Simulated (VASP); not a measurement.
## H2O on the (1 1 1) face of CdS

Does H2O stick to the (1 1 1) face of CdS, and does it stay whole? The molecule starts over a hollow site, flat. The start is a cell from a database of measured crystal structures.

Main program and level: VASP 6.6.1; PBE; plane waves and PAW (S, Cd), in the first sound run; inputs show where later runs differ.

This is a report of a sequence of runs, with most program output left out.

The database entry behind the starting cell differs from later determinations by our own check (0.1 to 0.3 % short, probably kX units), so it need not match the best structure at ambient conditions.

## (1) The structure

The cell holds 16 atoms: 8 S and 8 Cd. Its edges and angles: a = 8.231 Å, b = 8.231 Å, c = 22.200 Å, α = 90.0°, β = 90.0°, γ = 120.0°. It derives from CdS. the (1 1 1) slab of CdS, cut from the database cell. Vacuum lies along c.

Coordinates:

```xyz
16
Lattice="8.2307 0.0000 0.0000 -4.1154 7.1280 0.0000 0.0000 0.0000 22.2002" Properties=species:S:1:pos:R:3
S     4.1154    0.0000    8.1700
S     2.0577    3.5640    8.1700
S     0.0000    0.0000    8.1700
S    -2.0577    3.5640    8.1700
S     2.0577    5.9400   11.5302
S     4.1154    2.3760   11.5302
S    -2.0577    5.9400   11.5302
S     0.0000    2.3760   11.5302
Cd   -2.0577    5.9400    9.0100
Cd    0.0000    2.3760    9.0100
Cd    2.0577    5.9400    9.0100
Cd    4.1154    2.3760    9.0100
Cd    0.0000    4.7520   12.3702
Cd    2.0577    1.1880   12.3702
Cd    4.1154    4.7520   12.3702
Cd    6.1730    1.1880   12.3702
```

## (2) Relaxing the slab

The free atoms relax, while those held by selective dynamics keep their cut positions.

INCAR reads:

```
SYSTEM = CdS
PREC = Normal
ENCUT = 400
EDIFF = 1E-05
NELM = 120
ISMEAR = 0
SIGMA = 0.05
LREAL = Auto
ALGO = Fast
GGA = PE
NBANDS = 89
LORBIT = 11
LWAVE = .FALSE.
LCHARG = .FALSE.
NCORE = 4
IBRION = 2
NSW = 40
ISIF = 2
EDIFFG = -0.03
POTIM = 0.4
MAXMIX = 40
IDIPOL = 3
LDIPOL = .TRUE.
DIPOL = 0.5 0.5 0.463
```

POSCAR reads:

```
CdS
1.0
    8.2307229330      0.0000000000      0.0000000000
   -4.1153614665      7.1280151515      0.0000000000
    0.0000000000      0.0000000000     22.2002232084
S Cd
8 8
Selective dynamics
Direct
    0.5000000000      0.0000000000      0.3680143200  F F F
    0.5000000000      0.5000000000      0.3680143200  F F F
    0.0000000000      0.0000000000      0.3680143200  F F F
    0.0000000000      0.5000000000      0.3680143200  F F F
    0.6666666700      0.8333333300      0.5193721900  T T T
    0.6666666700      0.3333333300      0.5193721900  T T T
    0.1666666700      0.8333333300      0.5193721900  T T T
    0.1666666700      0.3333333300      0.5193721900  T T T
    0.1666666700      0.8333333300      0.4058537900  F F F
    0.1666666700      0.3333333300      0.4058537900  F F F
    0.6666666700      0.8333333300      0.4058537900  F F F
    0.6666666700      0.3333333300      0.4058537900  F F F
    0.3333333300      0.6666666700      0.5572116600  T T T
    0.3333333300      0.1666666700      0.5572116600  T T T
    0.8333333300      0.6666666700      0.5572116600  T T T
    0.8333333300      0.1666666700      0.5572116600  T T T
```

KPOINTS reads:

```
Automatic mesh
0
Gamma
2 2 1
0 0 0
```

The projector-augmented-wave data sets are S and Cd (PBE family, release 64).

Command:

```sh
$ mpirun -np 4 vasp_std
```

It took 4.2 min on 4 MPI ranks of AMD EPYC 7R43, shared host; peak memory 0.91 GiB.

The run keeps the 6 symmetry operations of its start, so it cannot find a distortion of lower symmetry.

Relaxation path:

```
step  energy less that of the first step (eV)  largest force (eV/Å)
   1                                   0.0000                1.4177
   2                                  -0.3116                1.0877
   3                                  -0.8426                0.3993
   4                                  -0.9651                0.0549
   5                                  -0.9659                0.0375
   6                                  -0.9779                0.0343
   7                                  -0.9759                0.0403
   8                                  -0.9803                0.0021
```

The atoms that moved most (Å):

```
atom     dx     dy      dz  length
  S5  0.000  0.000   0.414   0.414
  S6  0.000  0.000   0.414   0.414
  S7  0.000  0.000   0.414   0.414
  S8  0.000  0.000   0.414   0.414
Cd13  0.000  0.000  -0.153   0.153
Cd14  0.000  0.000  -0.153   0.153
Cd15  0.000  0.000  -0.153   0.153
Cd16  0.000  0.000  -0.153   0.153
```

Final coordinates:

```xyz
16
Lattice="8.2307 0.0000 0.0000 -4.1154 7.1280 0.0000 0.0000 0.0000 22.2002" Properties=species:S:1:pos:R:3
S     4.1154    0.0000    8.1700
S     2.0577    3.5640    8.1700
S     0.0000    0.0000    8.1700
S    -2.0577    3.5640    8.1700
S     2.0577    5.9400   11.9445
S     4.1154    2.3760   11.9445
S    -2.0577    5.9400   11.9445
S     0.0000    2.3760   11.9445
Cd   -2.0577    5.9400    9.0100
Cd    0.0000    2.3760    9.0100
Cd    2.0577    5.9400    9.0100
Cd    4.1154    2.3760    9.0100
Cd    0.0000    4.7520   12.2174
Cd    2.0577    1.1880   12.2174
Cd    4.1154    4.7520   12.2174
Cd    6.1730    1.1880   12.2174
```

Numbers from this step:

* electronic cycles: 129
* electrons: 144
* free energy (TOTEN): -44.19 eV
* energy at zero smearing: -44.18 eV
* Fermi energy: -2.666 eV
* metallic: yes
* dipole moment: 0, 0, -1.109 e·Å

The run ended after 8 ionic steps, 0.980 eV below its first step, once the forces on the free atoms met EDIFFG = -0.03.

VASP counts the dipole in electrons times Å, so a positive number points the physical dipole along −c.

## (3) Potential and states of the slab

A static run writes the electrostatic potential without exchange and correlation (LVHAR), which is flat in the vacuum and gives the level to count from. The dipole correction cancels the field that unlike faces would set up across the vacuum.

INCAR reads:

```
SYSTEM = CdS
PREC = Normal
ENCUT = 400
EDIFF = 1E-06
NELM = 120
ISMEAR = 0
SIGMA = 0.05
LREAL = Auto
ALGO = Fast
GGA = PE
NBANDS = 109
LORBIT = 11
LWAVE = .FALSE.
LCHARG = .TRUE.
IDIPOL = 3
LDIPOL = .TRUE.
DIPOL = 0.5 0.5 0.466
LVHAR = .TRUE.
LVACPOTAV = .TRUE.
LELF = .TRUE.
NEDOS = 1500
```

POSCAR reads:

```
CdS
1.0
    8.2307229330      0.0000000000      0.0000000000
   -4.1153614665      7.1280151515      0.0000000000
    0.0000000000      0.0000000000     22.2002232084
S Cd
8 8
Direct
    0.5000000000      0.0000000000      0.3680143200
    0.5000000000      0.5000000000      0.3680143200
    0.0000000000      0.0000000000      0.3680143200
    0.0000000000      0.5000000000      0.3680143200
    0.6666666700      0.8333333300      0.5380331469
    0.6666666700      0.3333333300      0.5380331469
    0.1666666700      0.8333333300      0.5380331469
    0.1666666700      0.3333333300      0.5380331469
    0.1666666700      0.8333333300      0.4058537900
    0.1666666700      0.3333333300      0.4058537900
    0.6666666700      0.8333333300      0.4058537900
    0.6666666700      0.3333333300      0.4058537900
    0.3333333300      0.6666666700      0.5503270777
    0.3333333300      0.1666666700      0.5503270777
    0.8333333300      0.6666666700      0.5503270777
    0.8333333300      0.1666666700      0.5503270777
```

KPOINTS is that of step 2.

Command:

```sh
$ mpirun -np 4 vasp_std
```

It took 1.8 min on 4 MPI ranks; peak memory 0.92 GiB; 7.1 min of CPU time.

This step gave:

```
electronic cycles                          : 25
Fermi energy                               : -2.652 eV
DOS at the Fermi level                     : 15.98 states/eV/cell
vacuum levels                              : 0.417, 3.839 eV
work functions of the upper and lower face : 3.069, 6.491 eV
```

The density of states has structure finer than the step of the table below, so its rows give means over 1 eV, whole bins alone (the curve runs from -12.0 to 7.92 eV). Peaks (eV: height): total -9.4: 85.6, -7.6: 93.3, -7.4: 98.1, 4.7: 58.9; S s -11.5: 16.9, -11.4: 25.7; S p -4.4: 12.0, -2.9: 12.1, -2.6: 11.7, -1.0: 14.6; Cd s -5.6: 5.68, -3.7: 4.89, 3.2: 6.63, 3.8: 4.83; Cd p 2.1: 3.17, 4.7: 3.85, 5.7: 3.17, 7.4: 6.06.

Means over bins of 0.068 eV. The density of states by energy, zero at the Fermi level; means over each step; values in states/eV/cell:

```
energy (eV)  total      S s     S p    Cd s    Cd p    Cd d
        -11   5.92     3.54  0.0134  0.0634  0.0780   0.454
        -10   18.0  0.00589   0.643  0.0580  0.0270    15.9
         -9   22.0    0.363  0.0863  0.0544  0.0307    20.0
         -8   14.9  0.00989   0.308  0.0204  0.0110    13.4
         -7   25.2    0.374   0.145  0.0593  0.0210    23.0
         -6   4.50   0.0411    1.15   0.988  0.0681   0.422
         -5  0.506   0.0164   0.141  0.0784  0.0184  0.0568
         -4   15.0    0.191    4.90    1.40   0.730   0.831
         -3   7.37  0.00996    3.13   0.152   0.431   0.535
         -2   7.67    0.128    2.78   0.446   0.417   0.467
         -1   11.5   0.0603    5.02  0.0797   0.481   0.483
          0   2.07   0.0618   0.839   0.120  0.0775   0.139
          1   3.00    0.216   0.488   0.418   0.119  0.0750
          2   6.95    0.180   0.569   0.652   0.705   0.149
          3   10.6    0.302    1.67    1.37   0.665   0.159
          4   6.51   0.0118   0.644   0.709   0.283  0.0859
          5   17.2    0.173    1.14   0.529    1.19   0.455
          6   12.0    0.165   0.529   0.242   0.823   0.268
          7   16.4    0.160   0.862   0.251    1.59   0.355
```

Zero at the Fermi level. Table of planar average of the electrostatic potential by height:

```
height (Å)  planar average of the electrostatic potential (eV)
         0                                                6.49
         1                                                6.49
         2                                                6.49
         3                                                6.49
         4                                                6.49
         5                                                6.49
         6                                                6.45
         7                                                5.56
         8                                               -6.51
         9                                               -1.85
        10                                                2.19
        11                                                1.25
        12                                               -12.6
        13                                              -0.735
        14                                                2.79
        15                                                3.05
        16                                                3.07
        17                                                3.07
        18                                                3.07
        19                                                3.07
        20                                                3.07
        21                                                3.07
        22                                                6.49
```

Density of states in the PAW spheres, an atom over height of the layer and energy from the Fermi level.

Ten even steps from '_' (0.00 states/eV) to '@' (1.66 states/eV), each cell a mean:
```
________
________
::______
..______
@@::____
@@..____
@@::____
________
--..____
==..____
==----..
____..__
::..==__
____##::
____..__
________
..::==..
::==##..
____..__
____%%==
____::::
________
```
Columns: height of the layer (Å) from 8.2 to 12.2 (not evenly spaced); rows upwards: energy from the Fermi level (eV) from -4.9 to 0.5.

Force by atom:

```
atom  x (eV/Å)  y (eV/Å)  z (eV/Å)   size
  S1     0.000     0.000     0.645  0.645
  S2     0.000     0.000     0.645  0.645
  S3     0.000     0.000     0.645  0.645
  S4     0.000     0.000     0.645  0.645
  S5     0.000     0.000    -0.002  0.002
  S6     0.000     0.000    -0.002  0.002
  S7     0.000     0.000    -0.002  0.002
  S8     0.000     0.000    -0.002  0.002
 Cd9     0.000     0.000    -0.645  0.645
Cd10     0.000     0.000    -0.645  0.645
Cd11     0.000     0.000    -0.645  0.645
Cd12     0.000     0.000    -0.645  0.645
Cd13     0.000     0.000     0.003  0.003
Cd14     0.000     0.000     0.003  0.003
Cd15     0.000     0.000     0.003  0.003
Cd16     0.000     0.000     0.003  0.003
```

Electrostatic potential energy in the ca plane at fractional y = 0.333, with atoms of S and Cd within 0.2 Å of it. With pseudopotentials it is smooth inside the atoms' cores, unlike the true potential.

Ten even steps from '0' (-23 eV) to '9' (4 eV), each cell a mean:
```
99999999999888889888776677888888888888888888
99999999998888999988766677888888888888888888
99999999998888899888776677888888888888888888
99999999999887788888776778888888888888888888
99999999998765457888644678888888888888888888
99999999998643335787200168888888888888888888
99999999997532224675000037888888888888888888
99999999997432224675000037888888888888888888
99999999998633235786200058888888888888888888
99999999998754457888643578888888888888888888
99999999999887778888776778888888888888888888
99999999999888889888776677888888888888888888
99999999998888999988766677888888888888888888
99999999998888899888776677888888888888888888
99999999999887788888776778888888888888888888
99999999998765457888644678888888888888888888
99999999998643335787200168888888888888888888
99999999997532224675000037888888888888888888
99999999997432224675000037888888888888888888
99999999998633235786200058888888888888888888
99999999998754457888643578888888888888888888
99999999999887778888776778888888888888888888
```
Columns run along c (16.0 Å, from fractional 0.18 to 0.90 of the cell; values clipped at the 3rd and 97th percentile), rows up along a (8.2 Å). Atoms in or near the plane, at fractional coordinates: S at (0.54, 0.67), S at (0.54, 0.17), Cd at (0.41, 0.17), Cd at (0.41, 0.67).

ELF in the ca plane at fractional y = 0.333, with atoms of S and Cd within 0.2 Å of it. It is the smooth field of the valence electrons, not physical close to the nuclei.

Ten even steps from '0' (0.00) to '9' (0.87), each cell a mean:
```
00000000000000111246666532100112222110001000
00000000000000022356777642000012222110000000
00000000000000011246776532100112222110000000
00000000000000010124443221101244433210010000
00000000000000000011222222113688886421010000
00000000000000000000122112215999999742111000
00000000000000000001231001216995699853102100
00000000000000000001231001216995599853101000
00000000000000000000122112215998899742121000
00000000000000000001222222113789987531010000
00000000000000010123443221101345543210000000
00000000000000111246666532100112222110001000
00000000000000022356777642000012222110000000
00000000000000011246776532100112222110000000
00000000000000010124443221101244433210010000
00000000000000000011222222113688886421010000
00000000000000000000122112215999999742111000
00000000000000000001231001216995699853102100
00000000000000000001231001216995599853101000
00000000000000000000122112215998899742121000
00000000000000000001222222113789987531010000
00000000000000010123443221101345543210000000
```
Columns run along c (16.0 Å, from fractional 0.03 to 0.75 of the cell), rows up along a (8.2 Å). Atoms in or near the plane, at fractional coordinates: S at (0.54, 0.67), S at (0.54, 0.17), Cd at (0.41, 0.17), Cd at (0.41, 0.67).

Valence density in the ca plane at fractional y = 0.333, with atoms of S and Cd within 0.2 Å of it. It is the smooth field of the valence electrons, not physical close to the nuclei.

Values in e/Å³, 12 rows by 16 columns, each cell a mean:
```
0.0 0.0 0.0 0.1 0.2 0.1 0.0 0.1 0.2 0.0 0.0 0.0 0.0 0.0 0.0 0.0
0.0 0.0 0.0 0.1 0.2 0.1 0.0 0.1 0.2 0.0 0.0 0.0 0.0 0.0 0.0 0.0
0.0 0.0 0.0 0.1 0.5 0.7 0.1 0.4 0.5 0.1 0.0 0.0 0.0 0.0 0.0 0.0
0.0 0.0 0.0 0.1 2.8 4.5 0.3 0.8 0.8 0.2 0.0 0.0 0.0 0.0 0.0 0.0
0.0 0.0 0.0 0.1 2.0 3.3 0.2 0.8 0.8 0.1 0.0 0.0 0.0 0.0 0.0 0.0
0.0 0.0 0.0 0.1 0.3 0.3 0.1 0.3 0.4 0.1 0.0 0.0 0.0 0.0 0.0 0.0
0.0 0.0 0.0 0.1 0.2 0.1 0.0 0.1 0.2 0.0 0.0 0.0 0.0 0.0 0.0 0.0
0.0 0.0 0.0 0.1 0.2 0.1 0.0 0.1 0.2 0.0 0.0 0.0 0.0 0.0 0.0 0.0
0.0 0.0 0.0 0.1 0.5 0.7 0.1 0.4 0.5 0.1 0.0 0.0 0.0 0.0 0.0 0.0
0.0 0.0 0.0 0.1 2.8 4.5 0.3 0.8 0.8 0.2 0.0 0.0 0.0 0.0 0.0 0.0
0.0 0.0 0.0 0.1 2.0 3.3 0.2 0.8 0.8 0.1 0.0 0.0 0.0 0.0 0.0 0.0
0.0 0.0 0.0 0.1 0.3 0.3 0.1 0.3 0.4 0.1 0.0 0.0 0.0 0.0 0.0 0.0
```
Columns run along c (16.0 Å, from fractional 0.18 to 0.90 of the cell), rows up along a (8.2 Å). Atoms in or near the plane, at fractional coordinates: S at (0.54, 0.67), S at (0.54, 0.17), Cd at (0.41, 0.17), Cd at (0.41, 0.67).

The map of layer states is cut here 0.5 eV above the Fermi level, so it leaves out the states above that, and it starts at -5 eV, leaving out a taller peak below that would set the scale.

The vacuum level lies 3.07 eV above the Fermi level at the upper face; the two faces differ by 3.42 eV, the step that the slab's dipole of -1.109 e·Å makes.

VASP counts the dipole in electrons times Å, so a positive number points the physical dipole along −c.

The program found no field-free point at its default tolerance, but its printed level agrees with the flat part of the planar average.

On this mesh the fine structure of the density of states is sampling noise, and high empty states may be cut by the number of bands.

## (4) The free molecule

This step: PBE; plane waves and PAW (O, H) (VASP 6.6.1).

System of this step: H2O. The cell holds 3 atoms: 1 O and 2 H. Its edges and angles: a = 13.000 Å, b = 12.500 Å, c = 12.000 Å, α = 90.0°, β = 90.0°, γ = 90.0°. Vacuum lies along a, b and c.

The adsorption energy needs the molecule on its own, relaxed in a large box with the same cutoff and functional.

INCAR reads:

```
SYSTEM = H2O
PREC = Normal
ENCUT = 400
EDIFF = 1E-05
NELM = 120
ISMEAR = 0
SIGMA = 0.01
LREAL = Auto
ALGO = Fast
GGA = PE
NBANDS = 10
LORBIT = 11
LWAVE = .FALSE.
LCHARG = .FALSE.
NCORE = 4
IBRION = 2
NSW = 40
ISIF = 2
EDIFFG = -0.03
POTIM = 0.4
MAXMIX = 40
ISYM = 0
```

POSCAR reads:

```
H2O
1.0
   13.0000000000      0.0000000000      0.0000000000
    0.0000000000     12.5000000000      0.0000000000
    0.0000000000      0.0000000000     12.0000000000
O H
1 2
Direct
    0.4756131400      0.4629547600      0.5000000000
    0.4486576900      0.5370452400      0.5000000000
    0.5513423100      0.4715352700      0.5000000000
```

KPOINTS reads:

```
Automatic mesh
0
Gamma
1 1 1
0 0 0
```

The projector-augmented-wave data sets are O and H (PBE family, release 64).

Command:

```sh
$ mpirun -np 4 vasp_gam
```

Run time: 37 s. Hardware: 4 MPI ranks; peak memory 0.87 GiB.

Step by step:

```
step  energy less that of the first step (eV)  largest force (eV/Å)
   1                                   0.0000                0.8819
   2                                   0.0457                2.2622
   3                                  -0.0135                0.0878
   4                                  -0.0135                0.0904
   5                                  -0.0140                0.0526
   6                                  -0.0142                0.0233
```

The atoms that moved most (Å):

```
atom      dx      dy     dz  length
  H2   0.010  -0.010  0.000   0.015
  H3  -0.014   0.005  0.000   0.014
  O1   0.003   0.006  0.000   0.007
```

Final coordinates:

```xyz
3
Lattice="13.0000 0.0000 0.0000 0.0000 12.5000 0.0000 0.0000 0.0000 12.0000" Properties=species:S:1:pos:R:3
O     6.1863    5.7926    6.0000
H     5.8429    6.7029    6.0000
H     7.1537    5.8987    6.0000
```

Numbers from this step:

```yaml
electronic_cycles: 55
electrons: 8
free_energy_toten: -14.22 eV
gap_between_the_highest_filled_and_lowest_empty_level: 6.192 eV
```

The run ended after 6 ionic steps, 0.014 eV below its first step, once the forces on the free atoms met EDIFFG = -0.03.

Energy at zero smearing: -14.22348 eV.

(Part 1 of 3 ends here.)

[Lines on the potential files, build, host, timing and source positions are cut from VASP's logs without a mark.]

[Logs are printed without paths, hosts, clocks, repeated set-up lines and the standing remarks that a program may print on its own settings, such as how far it seeks lower states.]

[Hosts, paths, dates, database ids (printed as entryN), source tags and the programs' standing remarks are cut or masked in the printed files.]

[Runs that stopped without an error message from VASP are left out.]

[In band tables of VASP the shares of atoms and orbitals are scaled to a sum of 1 inside the atoms' spheres.]
